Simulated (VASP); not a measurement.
# Rb2AlAgCl6 (Fm-3m) in VASP: further runs

Rb2AlAgCl6 is run at these levels: PBEsol; tasks: single point.

Program: VASP 6.6.1. These are calculated values, not measurements. Logs are shortened: lines on timing, memory, paths and dates and some standing lists are left out, and cuts for length are marked.

### Step 1. The cell of the first run

It takes space group Fm-3m (No. 225, cubic). Conventional cell: a = 10.237 Å, b = 10.237 Å, c = 10.237 Å, α = 90.00°, β = 90.00°, γ = 90.00°. Within 4.8 Å of Rb (site symmetry -43m) lie 12 Cl at 3.63 Å and 4 Al at 4.43 Å and 4 Ag at 4.43 Å. Within 3.1 Å of Al (site symmetry m-3m) lie 6 Cl at 2.36 Å. Within 3.6 Å of Ag (site symmetry m-3m) lie 6 Cl at 2.76 Å. Within 3.1 Å of Cl (site symmetry 4mm) lie 1 Al at 2.36 Å and 1 Ag at 2.76 Å.

### Step 2. Single point, PBEsol

File INCAR:

```
SYSTEM = Rb2AlAgCl6
PREC = Accurate
ENCUT = 500
EDIFF = 1E-6
ISMEAR = 0
SIGMA = 0.1
LREAL = .False.
LASPH = .True.
NELM = 120
ALGO = Normal
ISIF = 2
LWAVE = .False.
LCHARG = .False.
GGA = PS
NBANDS = 48
GGA_COMPAT = .False.
```

File KPOINTS:

```
regular mesh
0
Gamma
  4 4 4
  0 0 0
```

File POSCAR:

```
Rb2AlAgCl6
1.0
    0.0000000000      5.1186890000      5.1186890000
    5.1186890000      0.0000000000      5.1186890000
    5.1186890000      5.1186890000      0.0000000000
Rb Al Ag Cl
2 1 1 6
Direct
    0.7500000000      0.7500000000      0.7500000000
    0.2500000000      0.2500000000      0.2500000000
    0.0000000000      0.0000000000      0.0000000000
    0.5000000000      0.5000000000      0.5000000000
    0.7696350000      0.2303650000      0.2303650000
    0.2303650000      0.2303650000      0.7696350000
    0.2303650000      0.7696350000      0.7696350000
    0.2303650000      0.7696350000      0.2303650000
    0.7696350000      0.2303650000      0.7696350000
    0.7696350000      0.7696350000      0.2303650000
```

Potentials or basis: VASP PAW PBE potentials, release 64 (Rb_sv, Al, Ag, Cl).

Run with:

```console
$ cat potpaw_PBE.64/Rb_sv/POTCAR potpaw_PBE.64/Al/POTCAR potpaw_PBE.64/Ag/POTCAR potpaw_PBE.64/Cl/POTCAR > POTCAR
$ mpirun -np 1 vasp_std > vasp.out
```

OUTCAR:

```text
SYSTEM = Rb2AlAgCl6
   PREC = Accurate
   ENCUT = 500
   EDIFF = 1E-6
   ISMEAR = 0
   LREAL = .False.
   LASPH = .True.
   NELM = 120
   ISIF = 2
   GGA = PS

 ion  position               nearest neighbor table
   1  0.750  0.750  0.750-   7 3.63   9 3.63  10 3.63   5 3.63   8 3.63  10 3.63   5 3.63   6 3.63
                             9 3.63   6 3.63   7 3.63   8 3.63   3 4.43   4 4.43   4 4.43   3 4.43
   2  0.250  0.250  0.250-   5 3.63   9 3.63  10 3.63   7 3.63   8 3.63  10 3.63   6 3.63   7 3.63
                             9 3.63   5 3.63   6 3.63   8 3.63   3 4.43   4 4.43   3 4.43   3 4.43
   3  0.000  0.000  0.000-   5 2.36   6 2.36   7 2.36   8 2.36   9 2.36  10 2.36   1 4.43   1 4.43
                             1 4.43   2 4.43   1 4.43   2 4.43   2 4.43   2 4.43
   4  0.500  0.500  0.500-   5 2.76   6 2.76   7 2.76   8 2.76   9 2.76  10 2.76   2 4.43   2 4.43
                             1 4.43   2 4.43   2 4.43   1 4.43   1 4.43   1 4.43
   5  0.770  0.230  0.230-   3 2.36   4 2.76   2 3.63   1 3.63   1 3.63   2 3.63
   6  0.230  0.230  0.770-   3 2.36   4 2.76   2 3.63   1 3.63   1 3.63   2 3.63
   7  0.230  0.770  0.770-   3 2.36   4 2.76   1 3.63   1 3.63   2 3.63   2 3.63
   8  0.230  0.770  0.230-   3 2.36   4 2.76   2 3.63   1 3.63   1 3.63   2 3.63
   9  0.770  0.230  0.770-   3 2.36   4 2.76   1 3.63   1 3.63   2 3.63   2 3.63
  10  0.770  0.770  0.230-   3 2.36   4 2.76   1 3.63   1 3.63   2 3.63   2 3.63

  LATTYP: Found a face centered cubic cell.
 ALAT       =    10.2373780000

  Lattice vectors:

 A1 = (   0.0000000000,   5.1186890000,   5.1186890000)
 A2 = (   5.1186890000,   0.0000000000,   5.1186890000)
 A3 = (   5.1186890000,   5.1186890000,   0.0000000000)

Analysis of symmetry for initial positions (statically):
=====================================================================
 Subroutine PRICEL returns:
 Original cell was already a primitive cell.

 Routine SETGRP: Setting up the symmetry group for a
 face centered cubic supercell.

 Subroutine GETGRP returns: Found 48 space group operations
 (whereof 48 operations were pure point group operations)
 out of a pool of 48 trial point group operations.

The static configuration has the point symmetry O_h .

Analysis of symmetry for dynamics (positions and initial velocities):
=====================================================================
 Subroutine PRICEL returns:
 Original cell was already a primitive cell.

 Routine SETGRP: Setting up the symmetry group for a
 face centered cubic supercell.

 Subroutine GETGRP returns: Found 48 space group operations
 (whereof 48 operations were pure point group operations)
 out of a pool of 48 trial point group operations.

The dynamic configuration has the point symmetry O_h .

 Subroutine INISYM returns: Found 48 space group operations
 (whereof 48 operations are pure point group operations),
 and found     1 'primitive' translations

----------------------------------------------------------------------------------------

                                     Primitive cell

  volume of cell :     268.2293

  direct lattice vectors                    reciprocal lattice vectors
     0.000000000  5.118689000  5.118689000    -0.097681262  0.097681262  0.097681262
     5.118689000  0.000000000  5.118689000     0.097681262 -0.097681262  0.097681262
     5.118689000  5.118689000  0.000000000     0.097681262  0.097681262 -0.097681262

  length of vectors
     7.238919405  7.238919405  7.238919405     0.169188908  0.169188908  0.169188908

  position of ions in fractional coordinates (direct lattice)
     0.750000000  0.750000000  0.750000000
     0.250000000  0.250000000  0.250000000
     0.000000000  0.000000000  0.000000000
     0.500000000  0.500000000  0.500000000
     0.769635000  0.230365000  0.230365000
     0.230365000  0.230365000  0.769635000
     0.230365000  0.769635000  0.769635000
     0.230365000  0.769635000  0.230365000
     0.769635000  0.230365000  0.769635000
     0.769635000  0.769635000  0.230365000

  ion indices of the primitive-cell ions
   primitive index   ion index
                 1           1
                 2           2
                 3           3
                 4           4
                 5           5
                 6           6
                 7           7
                 8           8
                 9           9
                10          10

----------------------------------------------------------------------------------------

 KPOINTS: regular mesh

Automatic generation of k-mesh.
 Grid dimensions read from file:
 generate k-points for:    4    4    4

 Generating k-lattice:

  Cartesian coordinates                     Fractional coordinates (reciprocal lattice)
    -0.024420315  0.024420315  0.024420315     0.250000000  0.000000000  0.000000000
     0.024420315 -0.024420315  0.024420315     0.000000000  0.250000000  0.000000000
     0.024420315  0.024420315 -0.024420315     0.000000000  0.000000000  0.250000000

  Length of vectors
     0.042297227  0.042297227  0.042297227

  Shift w.r.t. Gamma in fractional coordinates (k-lattice)
     0.000000000  0.000000000  0.000000000

 Subroutine IBZKPT returns following result:
 ===========================================

 Found      8 irreducible k-points:

 Following reciprocal coordinates:
            Coordinates               Weight
  0.000000  0.000000  0.000000      1.000000
  0.250000  0.000000  0.000000      8.000000
  0.500000  0.000000  0.000000      4.000000
  0.250000  0.250000  0.000000      6.000000
  0.500000  0.250000  0.000000     24.000000
 -0.250000  0.250000  0.000000     12.000000
  0.500000  0.500000  0.000000      3.000000
 -0.250000  0.500000  0.250000      6.000000
   k-points           NKPTS =      8   k-points in BZ     NKDIM =      8   number of bands    NBANDS=     48
   number of dos      NEDOS =    301   number of ions     NIONS =     10
   total plane-waves  NPLWV = 157464
   dimension x,y,z NGX =    54 NGY =   54 NGZ =   54
   dimension x,y,z NGXF=   108 NGYF=  108 NGZF=  108
   ions per type =               2   1   1   6
   NGX,Y,Z   is equivalent  to a cutoff of  12.40, 12.40, 12.40 a.u.
   NGXF,Y,Z  is equivalent  to a cutoff of  24.80, 24.80, 24.80 a.u.
 SYSTEM =  Rb2AlAgCl6
   PREC   = accura    normal or accurate (medium, high low for compatibility)
   ISTART =      0    job   : 0-new  1-cont  2-samecut
   ICHARG =      2    charge: 1-file 2-atom 10-const
   ISPIN  =      1    spin polarized calculation?
   LNONCOLLINEAR =      F non collinear calculations
   LSORBIT =      F    spin-orbit coupling
   LASPH  =      T    aspherical Exc in radial PAW
   ENCUT  =  500.0 eV  36.75 Ry    6.06 a.u.  13.20 13.20 13.20*2*pi/ulx,y,z
   NELM   =    120;   NELMIN=  2; NELMDL= -5     # of ELM steps
   EDIFF  = 0.1E-05   stopping-criterion for ELM
   LREAL  =      F    real-space projection
   EDIFFG = 0.1E-04   stopping-criterion for IOM
   NSW    =      0    number of steps for IOM
   IBRION =     -1    ionic relax: 0-MD 1-quasi-New 2-CG
   NFREE  =      0    steps in history (QN), initial steepest desc. (CG)
   ISIF   =      2    stress and relaxation
   ISYM   =      2    0-nonsym 1-usesym 2-fastsym
   POTIM  = 0.5000    time-step for ionic-motion
   TEBEG  =    0.0;   TEEND  =   0.0 temperature during run
   PSTRESS=    0.0 pullay stress
   NELECT =      74.0000    total number of electrons
   NUPDOWN=      -1.0000    fix difference up-down
   EMIN   =  10.00;   EMAX   =-10.00  energy-range for DOS
   EFERMI =   0.00;   METHOD = LEGACY
   ISMEAR =     0;   SIGMA  =   0.10  broadening in eV -4-tet -1-fermi 0-gaus
   EFERMI_NEDOS =   21; number of points for ismear=-14 and -15
   IALGO  =     38    algorithm
   IMIX   =      4    mixing-type and parameters
     AMIX     =   0.40;   BMIX     =  1.00
     AMIX_MAG =   1.60;   BMIX_MAG =  1.00
  volume/ion in A,a.u.               =      26.82       181.01
  Fermi-wavevector in a.u.,A,eV,Ry     =   1.065737  2.013951 15.453431  1.135795
  Thomas-Fermi vector in A             =   2.201298
   LORBIT       =      0    0 simple, 1 ext, 2 COOP (PROOUT), +10 PAW based schemes
   GGA     = PS    functional components
   LHFCALC =     F    Hartree Fock is set to
   AEXX    =    0.0000 exact exchange contribution
   IVDW    =     0    specifies the selected vdW correction
   LEPSILON=     F    determine dielectric tensor
   LRPA    =     F    only Hartree local field effects (RPA)
 non-spin polarized calculation
 Gauss-broadening in eV      SIGMA  =   0.10
  energy-cutoff  :      500.00
  volume of cell :      268.23
 maximum number of plane-waves:      6855
 NGX is ok and might be reduce to    54
   NGX = 27   NGY = 27   NGZ = 27

 number of electron      73.9999991 magnetization

 Free energy of the ion-electron system (eV)
  ---------------------------------------------------
  ext. energy  EPLUGINS =         0.00000000
  ---------------------------------------------------
  free energy    TOTEN  =       -36.38529492 eV

  energy without entropy =      -36.38529492  energy(sigma->0) =      -36.38529492

 E-fermi :   0.9295     XC(G=0):  -8.5712

 val. band max:        0.4741489640   @ k =   0.0000   0.0000   0.0000
 cond. band min:       2.5648354772   @ k =   0.0000   0.0000   0.0000
 fundamental gap:      2.0906865132
 Fermi energy:         0.9295335230

 k-point     1 :       0.0000    0.0000    0.0000
  band No.  band energies     occupation
      1     -24.2087      2.00000
      2     -24.2045      2.00000
      3     -13.7266      2.00000
      4     -12.9957      2.00000
      5     -12.9957      2.00000
      6     -12.9957      2.00000
[... 40 lines left out ...]
     47       7.8168      0.00000
     48       7.8168      0.00000
[... 355 lines left out ...]
     47       8.4933      0.00000
     48       8.8355      0.00000

------------------------ aborting loop because EDIFF is reached ----------------------------------------

  FORCE on cell =-STRESS in cart. coord.  units (eV):
  Direction    XX          YY          ZZ          XY          YZ          ZX
  --------------------------------------------------------------------------------------
  -------------------------------------------------------------------------------------
  Total       -3.3844298     -3.3844298     -3.3844298     -0.0000000     -0.0000000      0.0000000
  in kB      -20.2157502    -20.2157502    -20.2157502     -0.0000000     -0.0000000      0.0000000
  external PRESSURE =     -20.2157502 kB  Pullay stress =       0.0000000 kB

 VOLUME and BASIS-vectors are now :
 -----------------------------------------------------------------------------
  energy-cutoff  :      500.00
  volume of cell :      268.23
      direct lattice vectors                 reciprocal lattice vectors
     0.000000000  5.118689000  5.118689000    -0.097681262  0.097681262  0.097681262
     5.118689000  0.000000000  5.118689000     0.097681262 -0.097681262  0.097681262
     5.118689000  5.118689000  0.000000000     0.097681262  0.097681262 -0.097681262

 POSITION                                       TOTAL-FORCE (eV/Angst)
 -----------------------------------------------------------------------------------
      7.67803      7.67803      7.67803         0.000000      0.000000      0.000000
      2.55934      2.55934      2.55934         0.000000     -0.000000     -0.000000
      0.00000      0.00000      0.00000         0.000000      0.000000     -0.000000
      5.11869      5.11869      5.11869         0.000000     -0.000000      0.000000
      2.35833      5.11869      5.11869         0.043519      0.000000      0.000000
      5.11869      5.11869      2.35833         0.000000      0.000000      0.043519
      7.87904      5.11869      5.11869        -0.043519      0.000000      0.000000
      5.11869      2.35833      5.11869         0.000000      0.043519      0.000000
      5.11869      7.87904      5.11869         0.000000     -0.043519      0.000000
      5.11869      5.11869      7.87904         0.000000      0.000000     -0.043519
 -----------------------------------------------------------------------------------
    total drift:                                0.000000      0.000000      0.000000

  FREE ENERGIE OF THE ION-ELECTRON SYSTEM (eV)
  ---------------------------------------------------
  free  energy   TOTEN  =       -36.3852949233 eV

  energy  without entropy=      -36.3852949233  energy(sigma->0) =      -36.38529492
```

Wall time 3.5 min (1 thread of Intel Xeon 8481C, shared host); peak memory 0.45 GiB.

Results:

| Item | Value |
| --- | --- |
| Free energy | -36.3853 eV |
| Pressure | -2.0 GPa |
| Largest force | 0.044 eV/Å |
| Band gap on the k mesh | 2.09 eV |

Forces in eV/Å, atoms in the order of the input:
```
Rb   0.000  0.000  0.000
Rb   0.000  0.000  0.000
Al   0.000  0.000  0.000
Ag   0.000  0.000  0.000
Cl   0.044  0.000  0.000
Cl   0.000  0.000  0.044
Cl  -0.044  0.000  0.000
Cl   0.000  0.044  0.000
Cl   0.000 -0.044  0.000
Cl   0.000  0.000 -0.044
```

Caveat: the PAW data sets were made with another functional, which shifts forces and pressure a little.

### Step 3. Single point, PBEsol

This run uses another cell than the first one, of 24.92 Å³/atom.

File INCAR:

```
SYSTEM = Rb2AlAgCl6
PREC = Accurate ; ENCUT = 500
EDIFF = 1E-6 ; ISMEAR = 0
SIGMA = 0.02 ; LREAL = .FALSE.
LASPH = .TRUE. ; NELM = 120
ALGO = Normal ; ISIF = 2
LWAVE = .FALSE. ; LCHARG = .FALSE.
GGA = PS ; NBANDS = 48
GGA_COMPAT = .FALSE.
```

File KPOINTS:

```
regular mesh
0
G
  6 6 6
  0 0 0
```

File POSCAR:

```
Rb2AlAgCl6
1.0
    0.0000000000      4.9947390580      4.9947390580
    4.9947390580      0.0000000000      4.9947390580
    4.9947390580      4.9947390580      0.0000000000
Rb Al Ag Cl
2 1 1 6
Direct
    0.7500000000      0.7500000000      0.7500000000
    0.2500000000      0.2500000000      0.2500000000
    0.0000000000      0.0000000000      0.0000000000
    0.5000000000      0.5000000000      0.5000000000
    0.7664241230      0.2335758770      0.2335758770
    0.2335758770      0.2335758770      0.7664241230
    0.2335758770      0.7664241230      0.7664241230
    0.2335758770      0.7664241230      0.2335758770
    0.7664241230      0.2335758770      0.7664241230
    0.7664241230      0.7664241230      0.2335758770
```

Potentials or basis: VASP PAW PBE potentials, release 64 (Rb_sv, Al, Ag, Cl).

Run with:

```console
$ cat potpaw_PBE.64/Rb_sv/POTCAR potpaw_PBE.64/Al/POTCAR potpaw_PBE.64/Ag/POTCAR potpaw_PBE.64/Cl/POTCAR > POTCAR
$ mpirun -np 1 vasp_std > vasp.out
```

It took 4.8 min on 1 thread of Intel Xeon 8481C, shared host; peak memory 0.5 GiB.

Results (log left out):

```
Free energy            : -36.5167 eV
Pressure               : -0.1 GPa
Largest force          : 0.006 eV/Å
Band gap on the k mesh : 2.05 eV
```

Forces in eV/Å, atoms in the order of the input:
```
Rb   0.000  0.000  0.000
Rb   0.000  0.000  0.000
Al   0.000  0.000  0.000
Ag   0.000  0.000  0.000
Cl  -0.006  0.000  0.000
Cl   0.000  0.000 -0.006
Cl   0.006  0.000  0.000
Cl   0.000 -0.006  0.000
Cl   0.000  0.006  0.000
Cl   0.000  0.000  0.006
```

Levels at points of the mesh, in eV from the valence-band top:
```tsv
k point	band 34	band 35	band 36	band 37	band 38	band 39	band 40	band 41
(0.00, 0.00, 0.00)	-0.64	-0.64	0.00	0.00	2.05	4.94	5.72	5.72
(0.50, 0.00, 0.00)	-0.97	-0.91	-0.31	-0.31	4.11	4.34	6.28	6.64
(0.50, 0.50, 0.00)	-0.72	-0.72	-0.66	0.00	4.59	6.50	6.75	6.87
```

Caveat: the PAW data sets were made with another functional, which shifts forces and pressure a little. A k mesh can miss the band edges.
